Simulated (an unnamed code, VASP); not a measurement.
# Cross-check of TiAs2 (Pnnm) between VASP and the unnamed code

Aim: how closely do two programs agree when they are given the same cell, functional and k mesh? The two relaxations start from unlike cells of this crystal (the structure described is the unnamed code's start), so only their ends are compared.

Main program and level: unnamed code; plane waves, with VASP 6.6.1 beside it; PBE.

### Step 1. Set-up

The structure is orthorhombic, space group Pnnm (No. 58). The conventional cell has a = 8.941 Å, b = 13.241 Å, c = 3.492 Å, α = 90.00°, β = 90.00°, γ = 90.00°. Nearest to Ti lie 8 As at 2.67 to 2.70 Å. Nearest to Ti lie 9 As at 2.62 to 3.02 Å. As has 6 Ti at 2.62 to 2.70 Å and 1 As at 2.65 Å nearest. Nearest to As lie 4 Ti at 2.64 to 2.71 Å and 4 As at 2.71 to 2.73 Å. Nearest to As lie 3 As at 2.55 to 2.73 Å and 3 Ti at 2.67 to 2.72 Å. As has 4 Ti at 2.68 to 3.02 Å and 2 As at 2.71 Å nearest. Farther neighbours are not listed.

### Step 2. VASP: relaxation of cell and atoms, PBE

The relaxed volume is the usual yardstick between codes: in a stiff, nearly cubic crystal its relative difference is about their pressure difference at one cell divided by the bulk modulus.

Lines of VASP's logs that name or quote its potential files are left out.

Contents of INCAR:

```
SYSTEM = TiAs2
PREC = Accurate
ENCUT = 500
EDIFF = 1E-07
NELM = 120
ISMEAR = -1
SIGMA = 0.05
LREAL = .FALSE.
ALGO = Normal
GGA = PE
NBANDS = 112
LASPH = .TRUE.
LORBIT = 11
LWAVE = .FALSE.
LCHARG = .FALSE.
ISIF = 3
IBRION = 2
NSW = 80
EDIFFG = -0.005
GGA_COMPAT = .FALSE.
NELMIN = 4
KPAR = 4
```

Contents of POSCAR:

```
TiAs2
1.0
    8.9683410411      0.0000000000      0.0000000000
    0.0000000000     13.3008784967      0.0000000000
    0.0000000000      0.0000000000      3.5056285893
Ti As
8 16
Direct
    0.6718543110      0.9930215240      0.9999999284
    0.5182498072      0.2474057676      0.9999999284
    0.4817501928      0.7525942324      0.9999999284
    0.8281456890      0.4930215240      0.4999999284
    0.9817501928      0.7474057676      0.4999999284
    0.1718543110      0.5069784760      0.4999999284
    0.0182498072      0.2525942324      0.4999999284
    0.3281456890      0.0069784760      0.9999999284
    0.4887198294      0.8996800494      0.4999999284
    0.7253541314      0.3020987450      0.4999999284
    0.0112801706      0.3996800494      0.9999999284
    0.7746458686      0.8020987450      0.9999999284
    0.1145419688      0.0581604914      0.4999999284
    0.3345350055      0.3385114375      0.4999999284
    0.6654649945      0.6614885625      0.4999999284
    0.1654649945      0.8385114375      0.9999999284
    0.6145419688      0.4418395085      0.9999999284
    0.3854580312      0.5581604914      0.9999999284
    0.2253541314      0.1979012550      0.9999999284
    0.9887198294      0.6003199505      0.9999999284
    0.2746458686      0.6979012550      0.4999999284
    0.5112801706      0.1003199505      0.4999999284
    0.8345350055      0.1614885625      0.9999999284
    0.8854580312      0.9418395085      0.4999999284
```

Contents of KPOINTS:

```
Automatic mesh
0
Gamma
5 3 11
0 0 0
```

PAW data sets: Ti_sv and As (PBE family, release 64).

Launch:

```console
$ mpirun -np 4 vasp_std
```

Numbers of over 12 decimals in the logs are rounded to 6 here.

Log:

```text
[banner, memory and clock lines left out]
running    4 mpi-ranks, on    1 nodes
 distrk:  each k-point on    1 cores,    4 groups
 distr:  one band on    1 cores,    1 groups

 POSCAR found type information on POSCAR TiAs
 POSCAR found :  2 types and      24 ions
|                                                                             |
|               ----> ADVICE to this user running VASP <----                  |
|                                                                             |
|     You have a (more or less) 'large supercell' and for larger cells it     |
|     might be more efficient to use real-space projection operators.         |
|     Therefore, try LREAL= Auto in the INCAR file.                           |
|     Mind: For very accurate calculation, you might also keep the            |
|     reciprocal projection scheme (i.e. LREAL=.FALSE.).                      |
|                                                                             |

 LDA part: xc-table for (Slater+PW92), standard interpolation
 POSCAR, INCAR and KPOINTS ok, starting setup
 FFT: planning ... GRIDC
 FFT: planning ... GRID_SOFT
 FFT: planning ... GRID
 WAVECAR not read
 entering main loop
       N       E                     dE             d eps       ncg     rms          rms(c)
DAV:   1     0.207103855151E+04    0.20710E+04   -0.77460E+04  8272   0.159E+03
DAV:   2     0.165550072510E+03   -0.19055E+04   -0.18380E+04  8064   0.483E+02
DAV:   3    -0.132622773871E+03   -0.29817E+03   -0.28588E+03 11248   0.167E+02
DAV:   4    -0.165649552356E+03   -0.33027E+02   -0.32641E+02 11544   0.503E+01
DAV:   5    -0.168733754038E+03   -0.30842E+01   -0.30771E+01 12248   0.133E+01    0.326E+01
DAV:   6    -0.159787080617E+03    0.89467E+01   -0.19668E+02 11688   0.470E+01    0.206E+01
DAV:   7    -0.153854961557E+03    0.59321E+01   -0.98902E+01 11176   0.319E+01    0.970E+00
DAV:   8    -0.152838276101E+03    0.10167E+01   -0.73649E+00 10712   0.968E+00    0.342E+00
DAV:   9    -0.152985533754E+03   -0.14726E+00   -0.19869E+00 12152   0.490E+00    0.379E+00
DAV:  10    -0.152814854522E+03    0.17068E+00   -0.77347E-01 11584   0.330E+00    0.154E+00
DAV:  11    -0.152796123545E+03    0.18731E-01   -0.22681E-01 11352   0.155E+00    0.353E-01
DAV:  12    -0.152796118015E+03    0.55296E-05   -0.13468E-02 11056   0.456E-01    0.134E-01
DAV:  13    -0.152796136823E+03   -0.18808E-04   -0.13042E-03 10752   0.152E-01    0.390E-02
DAV:  14    -0.152796133438E+03    0.33851E-05   -0.14462E-04 12760   0.335E-02    0.209E-02
DAV:  15    -0.152796122653E+03    0.10784E-04   -0.26698E-05 11104   0.207E-02    0.632E-03
DAV:  16    -0.152796123249E+03   -0.59566E-06   -0.30290E-06 11552   0.620E-03    0.223E-03
DAV:  17    -0.152796123194E+03    0.55446E-07   -0.46122E-07  8800   0.217E-03
   1 F= -.15279612E+03 E0= -.15277459E+03  d E =-.152796E+03
 curvature:   0.00 expect dE= 0.000E+00 dE for cont linesearch  0.000E+00
 trial: gam= 0.00000 g(F)=  0.101E-04 g(S)=  0.110E-04 ort = 0.000E+00 (trialstep = 0.100E+01)
 search vector abs. value=  0.210E-04
 bond charge predicted
       N       E                     dE             d eps       ncg     rms          rms(c)
DAV:   1    -0.152796180524E+03   -0.57275E-04   -0.20905E-03  9696   0.274E-01    0.618E-02
DAV:   2    -0.152796162882E+03    0.17642E-04   -0.67588E-04 10968   0.114E-01    0.284E-02
DAV:   3    -0.152796140918E+03    0.21963E-04   -0.17749E-04 11016   0.445E-02    0.206E-02
DAV:   4    -0.152796135687E+03    0.52318E-05   -0.45263E-05 11128   0.259E-02    0.539E-03
DAV:   5    -0.152796137102E+03   -0.14150E-05   -0.77562E-06 11968   0.848E-03    0.400E-03
DAV:   6    -0.152796137509E+03   -0.40699E-06   -0.25844E-07  7752   0.227E-03    0.318E-03
DAV:   7    -0.152796138074E+03   -0.56507E-06   -0.17183E-07  6912   0.260E-03    0.206E-03
DAV:   8    -0.152796139034E+03   -0.96069E-06   -0.56370E-07  9504   0.254E-03    0.280E-04
DAV:   9    -0.152796139170E+03   -0.13530E-06   -0.81166E-08  4984   0.996E-04    0.171E-04
DAV:  10    -0.152796139220E+03   -0.50120E-07   -0.34118E-08  4920   0.697E-04
   2 F= -.15279614E+03 E0= -.15277462E+03  d E =-.160261E-04
 trial-energy change:   -0.000016  1 .order   -0.000012   -0.000021   -0.000002
 step:   1.0492(harm=  1.1214)  dis= 0.00025  next Energy=  -152.796139 (dE=-0.161E-04)
 reached required accuracy - stopping structural energy minimisation
```

Parts of OUTCAR (step 2):

```text
ion  position               nearest neighbor table
   1  0.672  0.993  1.000-  23 2.67  22 2.68  22 2.68  24 2.68  24 2.68  12 2.70   9 2.70   9 2.70

  LATTYP: Found a simple orthorhombic cell.
 ALAT       =     3.5056285893
 B/A-ratio  =     2.5582690273
 C/A-ratio  =     3.7941493680

 Subroutine GETGRP returns: Found  8 space group operations
 (whereof  4 operations were pure point group operations)

The static configuration has the point symmetry C_2h.
 The point group associated with its full space group is D_2h.

 Found     36 irreducible k-points:

   k-points           NKPTS =     36   k-points in BZ     NKDIM =     36   number of bands    NBANDS=    112

   dimension x,y,z NGX =    70 NGY =   98 NGZ =   28
   dimension x,y,z NGXF=   140 NGYF=  196 NGZF=   56

   ENCUT  =  500.0 eV  36.75 Ry    6.06 a.u.  16.35 24.25  6.39*2*pi/ulx,y,z

   NELECT =     176.0000    total number of electrons

 k-points in reciprocal lattice and weights: Automatic mesh
   0.00000000  0.00000000  0.00000000       0.006
   0.20000000  0.00000000  0.00000000       0.012
   0.40000000  0.00000000  0.00000000       0.012
   0.00000000  0.33333333  0.00000000       0.012
   0.20000000  0.33333333  0.00000000       0.024
   0.40000000  0.33333333  0.00000000       0.024
   0.00000000  0.00000000  0.09090909       0.012
   0.20000000  0.00000000  0.09090909       0.024
   0.40000000  0.00000000  0.09090909       0.024
[...]
0.20000000  0.33333333  0.45454545       0.048
   0.40000000  0.33333333  0.45454545       0.048

 average (electrostatic) potential at core
       1 -73.4930       2 -73.5738       3 -73.5738       4 -73.4930       5 -73.5738
       6 -73.4930       7 -73.5738       8 -73.4930       9 -47.0025      10 -47.5531
      11 -47.0025      12 -47.5531      13 -47.2246      14 -47.2722      15 -47.2722
      16 -47.2722      17 -47.2246      18 -47.2246      19 -47.5531      20 -47.0025
      21 -47.5531      22 -47.0025      23 -47.2722      24 -47.2246

 E-fermi :   7.7186

 k-point     1 :       0.0000    0.0000    0.0000
  band No.  band energies     occupation
    ...
     84       7.3206      1.99930
     85       7.4167      1.99524
     86       7.5327      1.95259
     87       7.5773      1.88808
     88       7.6067      1.80739
     89       7.9148      0.03876
     90       8.0223      0.00459
     91       8.1997      0.00013
     92       8.2992      0.00002
     93       8.3373      0.00001
    ...

 k-point     2 :       0.2000    0.0000    0.0000
  band No.  band energies     occupation
    ...
     83       7.0035      2.00000
     84       7.1075      1.99999
     85       7.4102      1.99582
     86       7.5540      1.92824
     87       7.6250      1.73333
     88       7.8766      0.08145
     89       7.9379      0.02461
     90       8.1881      0.00017
     91       8.2187      0.00009
     92       8.2358      0.00006
    ...

 k-point     3 :       0.4000    0.0000    0.0000
  band No.  band energies     occupation
    ...
     82       6.7153      2.00000
     83       6.8131      2.00000
     84       6.9810      2.00000
     85       7.4364      1.99295
     86       7.4984      1.97584
     87       7.8143      0.25715
     88       7.9695      0.01315
     89       7.9720      0.01252
     90       8.0584      0.00223
     91       8.1018      0.00094
    ...

  Total        0.0295140      0.0213489      0.0129627      0.0000000      0.0000000      0.0000000
  in kB        0.1131010      0.0818114      0.0496745      0.0000000      0.0000000      0.0000000
  external PRESSURE =       0.0815290 kB  Pullay stress =       0.0000000 kB

  energy-cutoff  :      500.00
  volume of cell :      418.09
      direct lattice vectors                 reciprocal lattice vectors
     8.968400402  0.000000000  0.000000000     0.111502604  0.000000000  0.000000000
    -0.000000000 13.299770102  0.000000000    -0.000000000  0.075189270  0.000000000
     0.000000000  0.000000000  3.505198249     0.000000000  0.000000000  0.285290568

 POSITION                                       TOTAL-FORCE (eV/Angst)
 -----------------------------------------------------------------------------------
      6.02534     13.20702      3.50520        -0.000156      0.000955      0.000000
      4.64787      3.29047      3.50520         0.000382     -0.000065      0.000000
      4.32053     10.00930      3.50520        -0.000382      0.000065      0.000000
      7.42726      6.55713      1.75260         0.000156      0.000955      0.000000
      8.80473      9.94035      1.75260        -0.000382     -0.000065      0.000000
      1.54114      6.74264      1.75260        -0.000156     -0.000955      0.000000
      0.16367      3.35942      1.75260         0.000382      0.000065      0.000000
      2.94306      0.09275      3.50520         0.000156     -0.000955      0.000000
      4.38291     11.96563      1.75260        -0.001830     -0.000119      0.000000
      6.50522      4.01796      1.75260         0.000197      0.001962      0.000000
      0.10129      5.31575      3.50520         0.001830     -0.000119      0.000000
      6.94738     10.66785      3.50520        -0.000197      0.001962      0.000000
      1.02724      0.77346      1.75260        -0.000124     -0.001468      0.000000
      3.00048      4.50207      1.75260         0.003213     -0.000062      0.000000
      5.96792      8.79770      1.75260        -0.003213      0.000062      0.000000
      1.48372     11.15195      3.50520        -0.003213     -0.000062      0.000000
      5.51144      5.87642      3.50520        -0.000124      0.001468      0.000000
      3.45696      7.42335      3.50520         0.000124     -0.001468      0.000000
      2.02102      2.63192      3.50520         0.000197     -0.001962      0.000000
      8.86711      7.98402      3.50520        -0.001830      0.000119      0.000000
      2.46318      9.28181      1.75260        -0.000197     -0.001962      0.000000
      4.58549      1.33414      1.75260         0.001830      0.000119      0.000000
      7.48468      2.14782      3.50520         0.003213      0.000062      0.000000
      7.94116     12.52631      1.75260         0.000124      0.001468      0.000000
 -----------------------------------------------------------------------------------
    total drift:                                0.000000      0.000001      0.002148

  FREE ENERGIE OF THE ION-ELECTRON SYSTEM (eV)
  ---------------------------------------------------
  free  energy   TOTEN  =      -152.7961392197 eV

  energy  without entropy=     -152.7531031373  energy(sigma->0) =     -152.77462118

 reached required accuracy - stopping structural energy minimisation

 total charge
# of ion       s       p       d       tot
------------------------------------------
    1        2.155   6.116   1.977  10.248
    2        2.155   6.116   1.997  10.268
    3        2.155   6.116   1.997  10.268
    4        2.155   6.116   1.977  10.248
    5        2.155   6.116   1.997  10.268
    6        2.155   6.116   1.977  10.248
    7        2.155   6.116   1.997  10.268
    8        2.155   6.116   1.977  10.248
    9        1.224   1.570   0.055   2.849
   10        1.255   1.444   0.070   2.769
   11        1.224   1.570   0.055   2.849
   12        1.255   1.444   0.070   2.769
   13        1.262   1.429   0.052   2.743
   14        1.261   1.424   0.042   2.727
   15        1.261   1.424   0.042   2.727
   16        1.261   1.424   0.042   2.727
   17        1.262   1.429   0.052   2.743
   18        1.262   1.429   0.052   2.743
   19        1.255   1.444   0.070   2.769
   20        1.224   1.570   0.055   2.849
   21        1.255   1.444   0.070   2.769
   22        1.224   1.570   0.055   2.849
   23        1.261   1.424   0.042   2.727
   24        1.262   1.429   0.052   2.743
--------------------------------------------------
tot         37.248  72.395  16.773 126.417

[... 3 further parts left out ...]
```

CONTCAR:

```
TiAs2
   1.00000000000000
     8.9684004015213716    0.0000000000000000    0.0000000000000000
    -0.0000000000000000   13.2997701020081784    0.0000000000000000
     0.0000000000000000    0.0000000000000000    3.5051982489287554
  Ti              As
     8    16
Direct
     0.6718409561692674    0.9930261837622857    0.9999999284000012
     0.5182494100212168    0.2474078998608913    0.9999999284000012
     0.4817505899787831    0.7525921001391087    0.9999999284000012
     0.8281590438307326    0.4930261837622857    0.4999999284000012
     0.9817505899787832    0.7474078998608913    0.4999999284000012
     0.1718409561692674    0.5069738162377143    0.4999999284000012
     0.0182494100212169    0.2525921001391087    0.4999999284000012
     0.3281590438307326    0.0069738162377143    0.9999999284000012
     0.4887061523074550    0.8996870831443267    0.4999999284000012
     0.7253493047108001    0.3021077335138488    0.4999999284000012
     0.0112938476925450    0.3996870831443267    0.9999999284000012
     0.7746506952891999    0.8021077335138488    0.9999999284000012
     0.1145395677587053    0.0581559778264470    0.4999999284000012
     0.3345611988381853    0.3385072014166118    0.4999999284000012
     0.6654388011618148    0.6614927985833882    0.4999999284000012
     0.1654388011618147    0.8385072014166118    0.9999999284000012
     0.6145395677587053    0.4418440220735583    0.9999999284000012
     0.3854604322412947    0.5581559778264470    0.9999999284000012
     0.2253493047108000    0.1978922664861512    0.9999999284000012
     0.9887061523074550    0.6003129167556716    0.9999999284000012
     0.2746506952892000    0.6978922664861512    0.4999999284000012
     0.5112938476925450    0.1003129167556716    0.4999999284000012
     0.8345611988381852    0.1614927985833882    0.9999999284000012
     0.8854604322412947    0.9418440220735583    0.4999999284000012
```

The run keeps the 8 symmetry operations of its start, so it cannot find a distortion of lower symmetry.

[end of part 1 of 2]

[Lines on the potential files, build, host, timing and source positions are cut from VASP's logs without a mark.]

[Logs are printed without paths, hosts, clocks, repeated set-up lines and the standing remarks that a program may print on its own settings, such as how far it seeks lower states.]

[Hosts, paths, dates, database ids (printed as entryN), source tags and the programs' standing remarks are cut or masked in the printed files.]

[VASP runs that did not converge can be left out without a line of their own.]
